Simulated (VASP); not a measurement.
# Bi2Te3 (Tellurobismuthite) with PBE: from relaxation to properties

What structure and properties does PBE give Bi2Te3 (Tellurobismuthite), and how near are they to the measured ones? The steps: full relaxation (PBE), second relaxation, density, ELF and potential (PBE), bands along the symmetry lines (PBE), density of states (PBE), zone-centre phonons (PBE), dielectric tensor and Born charges (PBE), independent-particle dielectric function (PBE) and bands along the symmetry lines (PBE + SOC). The start is a cell from a database of measured crystal structures.

Calculated with VASP 6.6.1; PBE; plane waves and PAW (Bi_d, Te).

The experiments to compare with:

For Bi2Te3, rhombohedral tetradymite-type layered structure (powder from self-flux grown single crystal, 300 K), “Unexplored photoluminescence from bulk and mechanically exfoliated few layers of Bi2Te3” (2018, pmc:6004008) gives, by powder XRD, Rietveld refinement: lattice constant a (a, hexagonal setting) 4.3866 ± 0.0002 Å [measurement temperature not stated; room temperature presumed]; lattice constant c (c, hexagonal setting) 30.4978 ± 0.0013 Å [measurement temperature not stated; room temperature presumed].

## 1. Starting point

Before any relaxation, the start is as follows. Symmetry: R-3m, No. 166, trigonal system. The conventional cell has a = 4.386 Å, b = 4.386 Å, c = 30.497 Å, α = 90.00°, β = 90.00°, γ = 120.00°. Nearest to Bi lie 6 Te at 3.07 to 3.25 Å. Nearest to Te lie 6 Bi at 3.25 Å. Nearest to Te lie 3 Bi at 3.07 Å. Farther neighbours and most contacts between anions are not listed.

Coordinates:

```xyz
5
Lattice="2.1930 1.2661 10.1657 -2.1930 1.2661 10.1657 0.0000 -2.5323 10.1657" Properties=species:S:1:pos:R:3 pbc="T T T"
Bi    0.0000    0.0000   12.1988
Bi    0.0000    0.0000   18.2982
Te    0.0000    0.0000    0.0000
Te    0.0000    0.0000    6.3891
Te    0.0000    0.0000   24.1079
```

## 2. Full relaxation (PBE)

Properties are meant for the cell that this level of theory prefers, so cell and atoms are relaxed first (ISIF = 3) until forces and stress are small; EDIFFG sets the threshold. PBE, the usual starting point, adds the gradient of the density.

INCAR

```
SYSTEM = Bi2Te3
PREC = Accurate
ENCUT = 400
EDIFF = 1E-06
NELM = 100
ISMEAR = 0
SIGMA = 0.05
LREAL = .FALSE.
ALGO = Normal
GGA = PE
NBANDS = 30
LORBIT = 11
LWAVE = .FALSE.
LCHARG = .FALSE.
KPAR = 4
IBRION = 2
NSW = 60
ISIF = 3
EDIFFG = -0.01
```

POSCAR

```
Bi2Te3
1.0
    2.1930000000      1.2661291403     10.1656666667
   -2.1930000000      1.2661291403     10.1656666667
    0.0000000000     -2.5322582807     10.1656666667
Bi Te
2 3
Direct
    0.4000000000      0.4000000000      0.4000000000
    0.6000000000      0.6000000000      0.6000000000
    0.0000000000      0.0000000000      0.0000000000
    0.2095000000      0.2095000000      0.2095000000
    0.7905000000      0.7905000000      0.7905000000
```

KPOINTS

```
Automatic mesh
0
Gamma
5 5 5
0 0 0
```

PAW data sets: Bi_d and Te (PBE family, release 64).

Started as:

```
$ mpirun -np 4 vasp_std
```

Log:

```text
[banner, memory and clock lines left out]
running    4 mpi-ranks, on    1 nodes
 distrk:  each k-point on    1 cores,    4 groups
 distr:  one band on    1 cores,    1 groups

 POSCAR found type information on POSCAR BiTe
 POSCAR found :  2 types and       5 ions
 LDA part: xc-table for (Slater+PW92), standard interpolation
 POSCAR, INCAR and KPOINTS ok, starting setup
 FFT: planning ... GRIDC
 FFT: planning ... GRID_SOFT
 FFT: planning ... GRID
 WAVECAR not read
 entering main loop
       N       E                     dE             d eps       ncg     rms          rms(c)
DAV:   1     0.403563263904E+03    0.40356E+03   -0.18974E+04  1148   0.129E+03
DAV:   2     0.229472246080E+02   -0.38062E+03   -0.36699E+03  1222   0.359E+02
DAV:   3    -0.169722313083E+02   -0.39919E+02   -0.38599E+02  1430   0.134E+02
DAV:   4    -0.185334255723E+02   -0.15612E+01   -0.15525E+01  1314   0.292E+01
DAV:   5    -0.186039381937E+02   -0.70513E-01   -0.70485E-01  1620   0.582E+00    0.770E+00
DAV:   6    -0.183233588583E+02    0.28058E+00   -0.44394E-01  1398   0.490E+00    0.578E+00
DAV:   7    -0.183331023754E+02   -0.97435E-02   -0.23416E-01  1436   0.216E+00    0.119E+00
DAV:   8    -0.183345668701E+02   -0.14645E-02   -0.30993E-02  1260   0.103E+00    0.611E-01
DAV:   9    -0.183343672347E+02    0.19964E-03   -0.25662E-03  1288   0.383E-01    0.369E-01
DAV:  10    -0.183347246293E+02   -0.35739E-03   -0.11953E-03  1236   0.174E-01    0.782E-02
DAV:  11    -0.183347652844E+02   -0.40655E-04   -0.67631E-05  1556   0.468E-02    0.464E-02
DAV:  12    -0.183347716209E+02   -0.63365E-05   -0.12026E-05  1138   0.180E-02    0.194E-02
DAV:  13    -0.183347734028E+02   -0.17820E-05   -0.51020E-06  1108   0.117E-02    0.352E-03
DAV:  14    -0.183347734458E+02   -0.42912E-07   -0.41468E-07   696   0.505E-03
   1 F= -.18334773E+02 E0= -.18334773E+02  d E =-.183348E+02
 curvature:   0.00 expect dE= 0.000E+00 dE for cont linesearch  0.000E+00
 trial: gam= 0.00000 g(F)=  0.626E-04 g(S)=  0.111E+00 ort = 0.000E+00 (trialstep = 0.100E+01)
 search vector abs. value=  0.111E+00
 bond charge predicted
       N       E                     dE             d eps       ncg     rms          rms(c)
DAV:   1    -0.195596009578E+02   -0.12248E+01   -0.37350E+01  1430   0.705E+01    0.588E+00
DAV:   2    -0.185918674538E+02    0.96773E+00   -0.17801E+00  1406   0.157E+01    0.253E+00
DAV:   3    -0.183595400338E+02    0.23233E+00   -0.81017E-01  1436   0.924E+00    0.438E-01
DAV:   4    -0.183595935099E+02   -0.53476E-04   -0.28578E-02  1534   0.116E+00    0.470E-01
DAV:   5    -0.183593069227E+02    0.28659E-03   -0.31868E-03  1440   0.422E-01    0.240E-01
DAV:   6    -0.183592659273E+02    0.40995E-04   -0.55703E-04  1340   0.140E-01    0.593E-02
DAV:   7    -0.183592712771E+02   -0.53498E-05   -0.31193E-05  1392   0.507E-02    0.263E-02
DAV:   8    -0.183592771607E+02   -0.58836E-05   -0.45648E-06  1096   0.144E-02    0.677E-03
DAV:   9    -0.183592796209E+02   -0.24602E-05   -0.63398E-07   702   0.604E-03    0.282E-03
DAV:  10    -0.183592796893E+02   -0.68469E-07   -0.21118E-07   630   0.352E-03
   2 F= -.18359280E+02 E0= -.18359280E+02  d E =-.245062E-01
[... from here on, the cycles between the ionic steps are left out ...]
   3 F= -.18369504E+02 E0= -.18369504E+02  d E =-.347303E-01
   4 F= -.18374330E+02 E0= -.18374330E+02  d E =-.482600E-02
   5 F= -.18377675E+02 E0= -.18377675E+02  d E =-.817164E-02
   6 F= -.18379720E+02 E0= -.18379720E+02  d E =-.204495E-02
   7 F= -.18384843E+02 E0= -.18384843E+02  d E =-.716718E-02
   8 F= -.18390909E+02 E0= -.18390909E+02  d E =-.132339E-01
   9 F= -.18389119E+02 E0= -.18389119E+02  d E =-.114441E-01
  10 F= -.18392185E+02 E0= -.18392185E+02  d E =-.145097E-01
  11 F= -.18393289E+02 E0= -.18393289E+02  d E =-.110353E-02
  12 F= -.18393500E+02 E0= -.18393500E+02  d E =-.131460E-02
  13 F= -.18394237E+02 E0= -.18394237E+02  d E =-.737393E-03
  14 F= -.18394414E+02 E0= -.18394414E+02  d E =-.913842E-03
  15 F= -.18394413E+02 E0= -.18394413E+02  d E =-.913209E-03
  16 F= -.18394408E+02 E0= -.18394408E+02  d E =-.908015E-03
  17 F= -.18394411E+02 E0= -.18394411E+02  d E =-.911192E-03
 curvature:  -0.53 expect dE=-0.112E-04 dE for cont linesearch -0.141E-05
 ZBRENT: accuracy reached
 trial: gam= 0.00000 g(F)=  0.167E-04 g(S)=  0.449E-05 ort =-0.120E-03 (trialstep = 0.169E+01)
 search vector abs. value=  0.212E-04
 bond charge predicted
       N       E                     dE             d eps       ncg     rms          rms(c)
DAV:   1    -0.183945605820E+02   -0.14994E-03   -0.18932E-02  1718   0.897E-01    0.647E-02
DAV:   2    -0.183944509888E+02    0.10959E-03   -0.39293E-04  1446   0.193E-01    0.277E-02
DAV:   3    -0.183944266819E+02    0.24307E-04   -0.12372E-04  1442   0.110E-01    0.684E-03
DAV:   4    -0.183944279161E+02   -0.12343E-05   -0.64650E-06  1216   0.159E-02    0.688E-03
DAV:   5    -0.183944282432E+02   -0.32708E-06   -0.35796E-07   618   0.457E-03
  18 F= -.18394428E+02 E0= -.18394428E+02  d E =-.173676E-04
 trial-energy change:   -0.000017  1 .order   -0.000026   -0.000036   -0.000017
 step:   3.2698(harm=  3.2698)  dis= 0.00197  next Energy=   -18.394446 (dE=-0.346E-04)
 reached required accuracy - stopping structural energy minimisation
```

It took 21 min on 4 MPI ranks of Intel Xeon Platinum 8488C (Sapphire Rapids), shared host; peak memory 3.2 GiB.

Lines that name or quote the potential files are left out of all logs, and their timing lines are given in words.

OUTCAR, selected parts (step 2):

```text
ion  position               nearest neighbor table
   1  0.400  0.400  0.400-   5 3.07   5 3.07   5 3.07   3 3.25   3 3.25   3 3.25
   2  0.600  0.600  0.600-   4 3.07   4 3.07   4 3.07   3 3.25   3 3.25   3 3.25
   3  0.000  0.000  0.000-   2 3.25   1 3.25   2 3.25   2 3.25   1 3.25   1 3.25
   4  0.209  0.209  0.209-   2 3.07   2 3.07   2 3.07   5 3.64   5 3.64   5 3.64
   5  0.791  0.791  0.791-   1 3.07   1 3.07   1 3.07   4 3.64   4 3.64   4 3.64

  LATTYP: Found a trigonal (rhomboedric) cell.
 ALAT       =    10.4763118882
 COS(alpha) =     0.9123624111

 Subroutine GETGRP returns: Found 12 space group operations
 (whereof 12 operations were pure point group operations)

The static configuration has the point symmetry D_3d.

 Found     19 irreducible k-points:

   k-points           NKPTS =     19   k-points in BZ     NKDIM =     19   number of bands    NBANDS=     30

   dimension x,y,z NGX =    70 NGY =   70 NGZ =   70
   dimension x,y,z NGXF=   140 NGYF=  140 NGZF=  140

   ENCUT  =  400.0 eV  29.40 Ry    5.42 a.u.  17.08 17.08 17.08*2*pi/ulx,y,z

   NELECT =      48.0000    total number of electrons

 k-points in reciprocal lattice and weights: Automatic mesh
   0.00000000  0.00000000  0.00000000       0.008
   0.20000000  0.00000000  0.00000000       0.048
   0.40000000  0.00000000  0.00000000       0.048
   0.20000000  0.20000000  0.00000000       0.048
   0.40000000  0.20000000 -0.00000000       0.096
  -0.40000000  0.20000000  0.00000000       0.096
  -0.20000000  0.20000000  0.00000000       0.048
   0.40000000  0.40000000  0.00000000       0.048
  -0.40000000  0.40000000  0.00000000       0.048
[...]
0.40000000  0.40000000  0.40000000       0.016
  -0.40000000  0.40000000  0.40000000       0.048

 average (electrostatic) potential at core
       1-105.9518       2-105.9518       3 -88.6892       4 -88.8547       5 -88.8547

 E-fermi :   5.4488

 k-point     1 :       0.0000    0.0000    0.0000
  band No.  band energies     occupation
    ...
     20       3.8772      2.00000
     21       3.8772      2.00000
     22       4.5695      2.00000
     23       4.5695      2.00000
     24       5.2159      2.00000
     25       5.6865      0.00000
     26       6.2362      0.00000
     27       6.2362      0.00000
     28       7.2420      0.00000
     29       7.4467      0.00000
    ...

 k-point     2 :       0.2000    0.0000    0.0000
  band No.  band energies     occupation
    ...
     20       3.5453      2.00000
     21       3.9647      2.00000
     22       4.4055      2.00000
     23       4.5070      2.00000
     24       4.8554      2.00000
     25       6.4519      0.00000
     26       6.7817      0.00000
     27       6.9292      0.00000
     28       7.6005      0.00000
     29       7.6917      0.00000
    ...

 k-point     3 :       0.4000    0.0000    0.0000
  band No.  band energies     occupation
    ...
     20       2.7809      2.00000
     21       2.8739      2.00000
     22       3.7558      2.00000
     23       4.4959      2.00000
     24       4.7120      2.00000
     25       6.1593      0.00000
     26       6.8040      0.00000
     27       7.5705      0.00000
     28       8.1663      0.00000
     29       8.7047      0.00000
    ...

  Total       -0.0205840     -0.0205840     -0.0115639      0.0000000      0.0000000      0.0000000
  in kB       -0.1821656     -0.1821656     -0.1023391      0.0000000      0.0000000      0.0000000
  external PRESSURE =      -0.1555568 kB  Pullay stress =       0.0000000 kB

  energy-cutoff  :      400.00
  volume of cell :      181.04
      direct lattice vectors                 reciprocal lattice vectors
     2.221319549  1.282479440 10.591613792     0.225091433  0.129956599  0.031471440
    -2.221319549  1.282479440 10.591613792    -0.225091433  0.129956599  0.031471440
     0.000000000 -2.564958879 10.591613792     0.000000000 -0.259913199  0.031471440

 POSITION                                       TOTAL-FORCE (eV/Angst)
 -----------------------------------------------------------------------------------
      0.00000     -0.00000     12.63821        -0.000000      0.000000     -0.002645
      0.00000     -0.00000     19.13663         0.000000     -0.000000      0.002645
      0.00000      0.00000      0.00000        -0.000000     -0.000000      0.000000
      0.00000     -0.00000      6.81879        -0.000000      0.000000     -0.001481
      0.00000     -0.00000     24.95605         0.000000     -0.000000      0.001481
 -----------------------------------------------------------------------------------
    total drift:                                0.000000     -0.000000      0.000000

  FREE ENERGIE OF THE ION-ELECTRON SYSTEM (eV)
  ---------------------------------------------------
  free  energy   TOTEN  =       -18.3944282432 eV

  energy  without entropy=      -18.3944282432  energy(sigma->0) =      -18.39442824

 reached required accuracy - stopping structural energy minimisation

 total charge
# of ion       s       p       d       tot
------------------------------------------
    1        1.601   1.109   9.942  12.652
    2        1.601   1.109   9.942  12.652
    3        1.382   1.972   0.020   3.374
    4        1.401   1.915   0.019   3.335
    5        1.401   1.915   0.019   3.335
--------------------------------------------------
tot          7.386   8.020  19.944  35.349

[... 3 further parts left out ...]
```

The gap is read on the k-mesh alone, so it is an upper bound where the band edges lie off the mesh. The bonds form layers, held to each other by dispersion, which PBE lacks, so the spacing between them is unreliable. The run keeps the 12 symmetry operations of its start, so it cannot find a distortion of lower symmetry.

Relaxation path:

```csv
step,energy less that of the first step (eV),largest force (eV/Å),pressure (GPa),volume (Å³)
1,0.0000,0.0254,1.85,169.36
2,-0.0245,0.3389,-0.93,179.13
3,-0.0347,0.2324,0.00,175.57
4,-0.0396,0.1683,-0.01,176.03
5,-0.0429,0.1079,0.01,176.81
6,-0.0449,0.0950,0.01,177.04
7,-0.0501,0.0573,-0.03,177.73
8,-0.0561,0.0469,-0.06,179.12
9,-0.0543,0.1748,-0.05,181.90
10,-0.0574,0.0854,-0.07,180.28
11,-0.0585,0.0420,0.27,179.86
12,-0.0587,0.0215,0.18,179.98
13,-0.0595,0.0258,-0.08,181.59
14,-0.0596,0.0112,0.00,181.09
15,-0.0596,0.0125,0.00,181.13
16,-0.0596,0.0142,-0.01,181.19
17,-0.0596,0.0125,-0.01,181.15
18,-0.0597,0.0026,-0.02,181.04
```

```csv
"conventional cell, symmetrised",before,after,change
a (Å),4.386,4.443,+1.3 %
b (Å),4.386,4.443,+1.3 %
c (Å),30.497,31.775,+4.2 %
volume (Å³/atom),33.87,36.21,+6.9 %
```

The atoms that moved most (Å, as changes of fractional coordinates times the final cell):

```csv
atom,dx,dy,dz,length
Te5,0.000,0.000,-0.162,0.162
Te4,0.000,0.000,0.162,0.162
Bi1,0.000,0.000,-0.072,0.072
Bi2,0.000,0.000,0.072,0.072
```

The relaxed structure:

```
Bi Te
1.0
     2.22132    1.28248   10.59161
    -2.22132    1.28248   10.59161
     0.00000   -2.56496   10.59161
Bi Te
2 3
Direct
  0.39774 0.39774 0.39774
  0.60226 0.60226 0.60226
  0.00000 0.00000 0.00000
  0.21460 0.21460 0.21460
  0.78540 0.78540 0.78540
```

This step gave:

```
electrons                       : 48
bands                           : 30
irreducible k-points            : 19
symmetry operations             : 12
free energy (TOTEN)             : -18.39 eV
Fermi energy                    : 5.449 eV
pressure                        : -0.01556 GPa
metallic                        : no
valence top at k                : 0, 0, 0
conduction bottom at k          : 0, 0, 0
least direct gap at k           : 0, 0, 0
SCF cycles over all ionic steps : 130
gap on the k-mesh               : 0.4706 eV
least direct gap on the k-mesh  : 0.4706 eV
```

It ends with a largest force of 0.003 eV/Å and a pressure of -0.02 GPa. The volume lies +6.9 % from that of the database's start.

(Continued in part 2 of 5.)

[Lines on the potential files, build, host, timing and source positions are cut from VASP's logs without a mark.]

[Logs are printed without paths, hosts, clocks, repeated set-up lines and the standing remarks that a program may print on its own settings, such as how far it seeks lower states.]

[Hosts, paths, dates, database ids (printed as entryN), source tags and the programs' standing remarks are cut or masked in the printed files.]

[A measured line is paired with the nearest computed mode of its activity, which favours agreement.]

[In band tables of VASP the shares of atoms and orbitals are scaled to a sum of 1 inside the atoms' spheres.]
